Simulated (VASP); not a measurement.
**Band-edge properties of CsH (Pm-3m)**

The runs below take CsH at its given cell and follow the band edges through several levels. The start is a computed cell from the Materials Project.

Calculated with VASP 6.6.1; LDA; plane waves and PAW (Cs_sv, H), in the first sound run; inputs show where later runs differ.

## 1. Starting point

It takes space group Pm-3m (No. 221, cubic). Conventional cell: a = 3.818 Å, b = 3.818 Å, c = 3.818 Å, α = 90.00°, β = 90.00°, γ = 90.00°. Nearest to Cs lie 8 H at 3.31 Å. Nearest to H lie 8 Cs at 3.31 Å. Farther neighbours are not listed.

Coordinates:

```
Cs H
1.0
     3.81841    0.00000    0.00000
     0.00000    3.81841    0.00000
     0.00000    0.00000    3.81841
Cs H
1 1
Direct
  0.00000 0.00000 0.00000
  0.50000 0.50000 0.50000
```

## 2. Relaxation of the atoms

The cell is kept as given; the atoms are relaxed first, so that no residual force shifts the band edges.

INCAR

```
SYSTEM = CsH
PREC = Accurate
ENCUT = 400
EDIFF = 1E-06
NELM = 100
ISMEAR = 0
SIGMA = 0.02
LREAL = .FALSE.
ALGO = Normal
GGA = CA
NBANDS = 11
LORBIT = 11
LWAVE = .FALSE.
LCHARG = .FALSE.
KPAR = 4
IBRION = 2
NSW = 40
ISIF = 2
EDIFFG = -0.005
```

POSCAR

```
CsH
1.0
    3.8184090000      0.0000000000      0.0000000000
    0.0000000000      3.8184090000      0.0000000000
    0.0000000000      0.0000000000      3.8184090000
Cs H
1 1
Direct
    0.0000000000      0.0000000000      0.0000000000
    0.5000000000      0.5000000000      0.5000000000
```

KPOINTS

```
Automatic mesh
0
Gamma
8 8 8
0 0 0
```

Potentials, in the order of the species: Cs_sv and H (LDA family, release 64).

On the command line:

```sh
$ mpirun -np 4 vasp_std
```

What it wrote:

```text
[banner, memory and clock lines left out]
running    4 mpi-ranks, on    1 nodes
 distrk:  each k-point on    1 cores,    4 groups
 distr:  one band on    1 cores,    1 groups

 POSCAR found type information on POSCAR CsH
 POSCAR found :  2 types and       2 ions
 LDA part: xc-table for (Slater(with rela. corr.)+CA(PZ))
 , standard interpolation
 POSCAR, INCAR and KPOINTS ok, starting setup
 FFT: planning ... GRIDC
 FFT: planning ... GRID_SOFT
 FFT: planning ... GRID
 WAVECAR not read
 entering main loop
       N       E                     dE             d eps       ncg     rms          rms(c)
DAV:   1     0.383713628421E+02    0.38371E+02   -0.37076E+03   770   0.631E+02
DAV:   2    -0.278639465760E+01   -0.41158E+02   -0.38531E+02   999   0.110E+02
DAV:   3    -0.557877682887E+01   -0.27924E+01   -0.27879E+01   934   0.309E+01
DAV:   4    -0.559732703785E+01   -0.18550E-01   -0.18549E-01   864   0.295E+00
DAV:   5    -0.559739447359E+01   -0.67436E-04   -0.67435E-04   927   0.189E-01    0.323E+00
DAV:   6    -0.502595381284E+01    0.57144E+00   -0.60310E-01   847   0.289E+00    0.130E+00
DAV:   7    -0.490090516148E+01    0.12505E+00   -0.49668E-01   866   0.251E+00    0.502E-01
DAV:   8    -0.490720649122E+01   -0.63013E-02   -0.45759E-02   818   0.880E-01    0.231E-01
DAV:   9    -0.490356861840E+01    0.36379E-02   -0.75007E-03   848   0.325E-01    0.349E-02
DAV:  10    -0.490361290078E+01   -0.44282E-04   -0.80705E-04   833   0.114E-01    0.185E-02
DAV:  11    -0.490361342973E+01   -0.52895E-06   -0.21552E-05   845   0.173E-02    0.672E-03
DAV:  12    -0.490361216736E+01    0.12624E-05   -0.48273E-06   881   0.856E-03    0.271E-03
DAV:  13    -0.490361219723E+01   -0.29872E-07   -0.31298E-07   437   0.262E-03
   1 F= -.49036122E+01 E0= -.49036122E+01  d E =-.490361E+01
 curvature:   0.00 expect dE= 0.000E+00 dE for cont linesearch  0.000E+00
 trial: gam= 0.00000 g(F)=  0.000E+00 g(S)=  0.000E+00 ort = 0.000E+00 (trialstep = 0.100E+01)
 search vector abs. value=  0.100E-09
 reached required accuracy - stopping structural energy minimisation
```

Elapsed: 4.2 s, on 4 MPI ranks of AMD EPYC 7R43, shared host; peak memory 0.42 GiB; 14 s of CPU time.

The logs omit lines about the potential files and the build; timing stands in the text.

OUTCAR, selected parts (step 2):

```text
ion  position               nearest neighbor table
   1  0.000  0.000  0.000-
   2  0.500  0.500  0.500-

  LATTYP: Found a simple cubic cell.
 ALAT       =     3.8184090000

 Subroutine GETGRP returns: Found 48 space group operations
 (whereof 48 operations were pure point group operations)

The static configuration has the point symmetry O_h .

 Found     35 irreducible k-points:

   k-points           NKPTS =     35   k-points in BZ     NKDIM =     35   number of bands    NBANDS=     11

   dimension x,y,z NGX =    28 NGY =   28 NGZ =   28
   dimension x,y,z NGXF=    56 NGYF=   56 NGZF=   56

   ENCUT  =  400.0 eV  29.40 Ry    5.42 a.u.   6.23  6.23  6.23*2*pi/ulx,y,z

   NELECT =      10.0000    total number of electrons

 k-points in reciprocal lattice and weights: Automatic mesh
   0.00000000  0.00000000  0.00000000       0.002
   0.12500000  0.00000000  0.00000000       0.012
   0.25000000  0.00000000  0.00000000       0.012
   0.37500000  0.00000000  0.00000000       0.012
   0.50000000  0.00000000  0.00000000       0.006
   0.12500000  0.12500000  0.00000000       0.023
   0.25000000  0.12500000  0.00000000       0.047
   0.37500000  0.12500000  0.00000000       0.047
   0.50000000  0.12500000  0.00000000       0.023
[...]
0.50000000  0.50000000  0.37500000       0.012
   0.50000000  0.50000000  0.50000000       0.002

 average (electrostatic) potential at core
       1 -49.4733       2 -32.3698

 E-fermi :   0.8282

 k-point     1 :       0.0000    0.0000    0.0000
  band No.  band energies     occupation
      1     -21.2044      2.00000
      2      -7.2640      2.00000
      3      -7.2640      2.00000
      4      -7.2640      2.00000
      5      -1.4668      2.00000
      6       3.7239      0.00000
      7       3.7239      0.00000
      8       7.6327      0.00000
      9       9.9469      0.00000
     10       9.9469      0.00000
    ...

 k-point     2 :       0.1250    0.0000    0.0000
  band No.  band energies     occupation
      1     -21.1817      2.00000
      2      -7.5441      2.00000
      3      -7.2412      2.00000
      4      -7.2412      2.00000
      5      -1.2157      2.00000
      6       3.8187      0.00000
      7       4.0382      0.00000
      8       7.2082      0.00000
      9       8.8238      0.00000
     10       8.8238      0.00000
    ...

 k-point     3 :       0.2500    0.0000    0.0000
  band No.  band energies     occupation
      1     -21.1259      2.00000
      2      -8.1329      2.00000
      3      -7.1850      2.00000
      4      -7.1850      2.00000
      5      -0.6330      2.00000
      6       4.0727      0.00000
      7       4.1635      0.00000
      8       7.3683      0.00000
      9       7.6125      0.00000
     10       7.6125      0.00000
    ...

  Total       -0.6880140     -0.6880140     -0.6880140      0.0000000     -0.0000000      0.0000000
  in kB      -19.7997870    -19.7997870    -19.7997870      0.0000000     -0.0000000      0.0000000
  external PRESSURE =     -19.7997870 kB  Pullay stress =       0.0000000 kB

  energy-cutoff  :      400.00
  volume of cell :       55.67
      direct lattice vectors                 reciprocal lattice vectors
     3.818409000  0.000000000  0.000000000     0.261889179  0.000000000  0.000000000
     0.000000000  3.818409000  0.000000000     0.000000000  0.261889179  0.000000000
     0.000000000  0.000000000  3.818409000     0.000000000  0.000000000  0.261889179

 POSITION                                       TOTAL-FORCE (eV/Angst)
 -----------------------------------------------------------------------------------
      0.00000      0.00000      0.00000         0.000000      0.000000      0.000000
      1.90920      1.90920      1.90920         0.000000      0.000000      0.000000
 -----------------------------------------------------------------------------------
    total drift:                                0.000000      0.000000     -0.000000

  FREE ENERGIE OF THE ION-ELECTRON SYSTEM (eV)
  ---------------------------------------------------
  free  energy   TOTEN  =        -4.9036121972 eV

  energy  without entropy=       -4.9036121972  energy(sigma->0) =       -4.90361220

 reached required accuracy - stopping structural energy minimisation

 total charge
# of ion       s       p       d       tot
------------------------------------------
    1        1.839   4.670   0.049   6.557
    2        0.456   0.000   0.000   0.456
--------------------------------------------------
tot          2.295   4.670   0.049   7.013

[... 3 further parts left out ...]
```

The gap is read on the k-mesh alone, so it is an upper bound where the band edges lie off the mesh. The run keeps the 48 symmetry operations of its start, so it cannot find a distortion of lower symmetry.

The forces vanish from the start, and no atom moves.

Numbers from this step:

```
SCF cycles                     : 13
electrons                      : 10
bands                          : 11
irreducible k-points           : 35
symmetry operations            : 48
free energy (TOTEN)            : -4.904 eV
Fermi energy                   : 0.8282 eV
pressure                       : -1.980 GPa
metallic                       : no
valence top at k               : 0.5, 0.5, 0.5
conduction bottom at k         : 0.5, 0, 0
least direct gap at k          : 0.5, 0.5, 0.5
gap on the k-mesh              : 2.268 eV
least direct gap on the k-mesh : 2.439 eV
```

## 3. Bands on a dense mesh

A dense even mesh and a path are solved together, since either alone can miss a band edge.

Edit INCAR of step 2 so:

```diff
@@ -10,3 +10,3 @@
 GGA = CA
-NBANDS = 11
+NBANDS = 17
 LORBIT = 11
@@ -15,5 +15,2 @@
 KPAR = 4
-IBRION = 2
-NSW = 40
 ISIF = 2
-EDIFFG = -0.005
```

POSCAR is that of step 2.

KPOINTS

```
Automatic mesh
0
Gamma
10 10 10
0 0 0
```

KPOINTS_OPT

```
Line mode
24
Line-mode
Reciprocal
  0.00000000   0.00000000   0.00000000 GAMMA
  0.00000000   0.50000000   0.00000000 X

  0.00000000   0.50000000   0.00000000 X
  0.50000000   0.50000000   0.00000000 M

  0.50000000   0.50000000   0.00000000 M
  0.00000000   0.00000000   0.00000000 GAMMA

  0.00000000   0.00000000   0.00000000 GAMMA
  0.50000000   0.50000000   0.50000000 R

  0.50000000   0.50000000   0.50000000 R
  0.00000000   0.50000000   0.00000000 X

  0.50000000   0.50000000   0.00000000 M
  0.50000000   0.50000000   0.50000000 R
```

On the command line:

```sh
$ mpirun -np 4 vasp_std
```

What it wrote:

```text
[... set-up lines as in an earlier step ...]
 entering main loop
       N       E                     dE             d eps       ncg     rms          rms(c)
DAV:   1     0.331370201023E+02    0.33137E+02   -0.35260E+03  1904   0.408E+02
DAV:   2    -0.350188403602E+01   -0.36639E+02   -0.34709E+02  2553   0.865E+01
DAV:   3    -0.558714709259E+01   -0.20853E+01   -0.20804E+01  2298   0.199E+01
DAV:   4    -0.559735594215E+01   -0.10209E-01   -0.10208E-01  2369   0.156E+00
DAV:   5    -0.559738625736E+01   -0.30315E-04   -0.30315E-04  2327   0.910E-02    0.323E+00
DAV:   6    -0.502740692000E+01    0.56998E+00   -0.45609E-01  2061   0.187E+00    0.129E+00
DAV:   7    -0.490089529340E+01    0.12651E+00   -0.34108E-01  2153   0.157E+00    0.478E-01
DAV:   8    -0.490578678451E+01   -0.48915E-02   -0.34374E-02  2013   0.550E-01    0.175E-01
DAV:   9    -0.490358746642E+01    0.21993E-02   -0.36819E-03  2071   0.175E-01    0.261E-02
DAV:  10    -0.490361498370E+01   -0.27517E-04   -0.38369E-04  2294   0.605E-02    0.209E-02
DAV:  11    -0.490361665095E+01   -0.16672E-05   -0.99146E-06  2166   0.780E-03    0.550E-03
DAV:  12    -0.490361521392E+01    0.14370E-05   -0.26614E-06  2081   0.435E-03    0.281E-03
DAV:  13    -0.490361526397E+01   -0.50056E-07   -0.22691E-07  1096   0.176E-03
   1 F= -.49036153E+01 E0= -.49036153E+01  d E =-.595832E-11
 Start KPOINTS_OPT (optional k-point list driver)
k-point batch [1-56\144]
       N       E                     dE             ncg
DAV:   1    -0.267490685249E+04   -0.14420E+05     1904
DAV:   2    -0.486612867343E+04   -0.21912E+04     2564
DAV:   3    -0.498695707934E+04   -0.12083E+03     2188
DAV:   4    -0.498754551896E+04   -0.58844E+00     2378
DAV:   5    -0.498754747361E+04   -0.19547E-02     2239
DAV:   6    -0.498754748489E+04   -0.11276E-04     2380
DAV:   7    -0.498754748498E+04   -0.94127E-07     1676
[...]
k-point batch [113-144\144]
       N       E                     dE             ncg
DAV:   1     0.631428488462E+04   -0.11255E+05     1088
DAV:   2     0.518952019352E+04   -0.11248E+04     1541
DAV:   3     0.513092146837E+04   -0.58599E+02     1225
DAV:   4     0.513066508288E+04   -0.25639E+00     1335
DAV:   5     0.513066423846E+04   -0.84442E-03     1261
DAV:   6     0.513066423386E+04   -0.46021E-05     1308
DAV:   7     0.513066423382E+04   -0.33473E-07      962
```

The job ended after 17 s (4 MPI ranks; peak memory 0.6 GiB; 66 s of CPU time).

From OUTCAR (step 3):

```text
The static configuration has the point symmetry O_h .

 Found     56 irreducible k-points:

   k-points           NKPTS =     56   k-points in BZ     NKDIM =     56   number of bands    NBANDS=     17

   NELECT =      10.0000    total number of electrons

 E-fermi :   0.7478

 k-point     1 :       0.0000    0.0000    0.0000
  band No.  band energies     occupation
      1     -21.2042      2.00000
      2      -7.2639      2.00000
      3      -7.2639      2.00000
      4      -7.2639      2.00000
      5      -1.4669      2.00000
      6       3.7239      0.00000
      7       3.7239      0.00000
      8       7.6326      0.00000
      9       9.9470      0.00000
     10       9.9470      0.00000
    ...

 k-point     2 :       0.1000    0.0000    0.0000
  band No.  band energies     occupation
      1     -21.1895      2.00000
      2      -7.4495      2.00000
      3      -7.2491      2.00000
      4      -7.2491      2.00000
      5      -1.3014      2.00000
      6       3.7851      0.00000
      7       3.9397      0.00000
      8       7.3241      0.00000
      9       9.0957      0.00000
     10       9.0957      0.00000
    ...

  Total       -0.6887709     -0.6887709     -0.6887709      0.0000000      0.0000000      0.0000000
  in kB      -19.8215681    -19.8215681    -19.8215681      0.0000000      0.0000000      0.0000000
  external PRESSURE =     -19.8215681 kB  Pullay stress =       0.0000000 kB

 POSITION                                       TOTAL-FORCE (eV/Angst)
 -----------------------------------------------------------------------------------
      0.00000      0.00000      0.00000         0.000000      0.000000      0.000000
      1.90920      1.90920      1.90920         0.000000      0.000000      0.000000
 -----------------------------------------------------------------------------------
    total drift:                                0.000000      0.000000      0.000000

  FREE ENERGIE OF THE ION-ELECTRON SYSTEM (eV)
  ---------------------------------------------------
  free  energy   TOTEN  =        -4.9036152640 eV

  energy  without entropy=       -4.9036152640  energy(sigma->0) =       -4.90361526

[... 7 parts as in an earlier step ...]

[... 6 further parts left out ...]
```

Numbers from this step:

- bands: 17
- irreducible k-points: 56
- Fermi energy: 0.7478 eV
- pressure: -1.982 GPa
- least gap on mesh and path: 2.268 eV
- least direct gap on mesh and path: 2.439 eV

The electronic bands at the labelled points (eV, zero at the valence-band top; v1 is the highest filled band, c1 the lowest empty one):

| point | v4 | v3 | v2 | v1 | c1 | c2 | c3 | c4 |
| --- | --- | --- | --- | --- | --- | --- | --- | --- |
| Γ | -7.94 | -7.94 | -7.94 | -2.14 | 3.05 | 3.05 | 6.96 | 9.28 |
| 0.48 of the way | -8.75 | -7.86 | -7.86 | -1.36 | 3.37 | 3.53 | 6.61 | 7.03 |
| X | -9.50 | -7.77 | -7.77 | -0.28 | 2.27 | 3.85 | 5.86 | 5.86 |
| 0.48 of the way | -9.36 | -8.49 | -7.71 | -0.76 | 3.21 | 5.17 | 5.35 | 6.23 |
| M | -9.18 | -9.18 | -7.63 | -1.35 | 4.09 | 6.19 | 6.52 | 6.52 |
| 0.48 of the way | -8.77 | -8.66 | -7.77 | -0.92 | 3.30 | 5.16 | 5.61 | 6.97 |
| Γ | -7.94 | -7.94 | -7.94 | -2.14 | 3.05 | 3.05 | 6.96 | 9.28 |
| 0.48 of the way | -8.62 | -8.48 | -8.48 | -0.81 | 4.54 | 4.54 | 5.63 | 6.13 |
| R | -8.94 | -8.94 | -8.94 | 0.00 | 2.44 | 2.44 | 2.44 | 11.25 |
| 0.48 of the way | -9.19 | -8.51 | -8.45 | -0.76 | 3.49 | 4.08 | 5.88 | 6.38 |
| X | -9.50 | -7.77 | -7.77 | -0.28 | 2.27 | 3.85 | 5.86 | 5.86 |
| jump to M | -9.18 | -9.18 | -7.63 | -1.35 | 4.09 | 6.19 | 6.52 | 6.52 |
| 0.48 of the way | -9.07 | -9.07 | -8.29 | -0.89 | 3.72 | 3.72 | 4.33 | 6.25 |
| R | -8.94 | -8.94 | -8.94 | 0.00 | 2.44 | 2.44 | 2.44 | 11.25 |

Of the projections kept (Cs, H), the largest for each band there; the rest of the weight can lie on other orbitals:

| point | v4 | v3 | v2 | v1 | c1 | c2 | c3 | c4 |
| --- | --- | --- | --- | --- | --- | --- | --- | --- |
| Γ | Cs 1.00 | Cs 1.00 | Cs 1.00 | H 0.75 | Cs 1.00 | Cs 1.00 | H 0.71 | Cs 1.00 |
| X | Cs 0.99 | Cs 1.00 | Cs 1.00 | H 0.73 | Cs 0.98 | Cs 1.00 | Cs 0.99 | Cs 0.99 |
| M | Cs 1.00 | Cs 1.00 | Cs 1.00 | H 0.79 | Cs 1.00 | Cs 0.53 | Cs 0.95 | Cs 0.95 |
| Γ | Cs 1.00 | Cs 1.00 | Cs 1.00 | H 0.75 | Cs 1.00 | Cs 1.00 | H 0.71 | Cs 1.00 |
| R | Cs 1.00 | Cs 1.00 | Cs 1.00 | H 1.00 | Cs 0.98 | Cs 0.98 | Cs 0.98 | Cs 1.00 |
| X | Cs 0.99 | Cs 1.00 | Cs 1.00 | H 0.73 | Cs 0.98 | Cs 1.00 | Cs 0.99 | Cs 0.99 |

The electronic bands as a text plot (rows in eV, shown from -8.0 to 6.8 only):

```
    6.5 | ++++      ++++++++    +  ++ ++ +         ++ ++     +
    5.9 |     +++++++ +++++++ ++     +  ++          +   +++ +
    5.3 |         ++++      ++        ++  +        + + +   +
    4.6 |          +         +         ++  +          +    ++
    4.0 |      ++++   ++++    +      ++  +  +     ++++ ++++ ++
    3.4 | +++++     ++    ++++++++ ++     +      ++++ +      ++
    2.8 |+    +   ++             ++        ++++++++    +      +++
    2.2 |      +++                            ++        ++      +
    1.6 |
    0.9 |
    0.3 |
   -0.3 |      ****                        ********   ****    ***
   -0.9 |    **    ***   *****        *****        ***     ***
   -1.5 |  **         ***     **    **                    *
   -2.1 |**                     ****
   -2.8 |
   -3.4 |
   -4.0 |
   -4.6 |
   -5.2 |
   -5.8 |
   -6.5 |
   -7.1 |
   -7.7 |***************************                   *****
         Γ      X      M          Γ            R        X|M     R
```

At this level the gap is 2.27 eV. At -2.0 GPa the cell is away from the equilibrium volume of this level: left free, it would shrink.

[end of part 1 of 6]

[Lines on the potential files, build, host, timing and source positions are cut from VASP's logs without a mark.]

[Logs are printed without paths, hosts, clocks, repeated set-up lines and the standing remarks that a program may print on its own settings, such as how far it seeks lower states.]

[Hosts, paths, dates, database ids (printed as entryN), source tags and the programs' standing remarks are cut or masked in the printed files.]

[In band tables of VASP the shares of atoms and orbitals are scaled to a sum of 1 inside the atoms' spheres.]

[Gaps and slopes under strain along one axis are those of the sampled path and mesh points; where strain splits equal valleys, another of them can be the edge.]
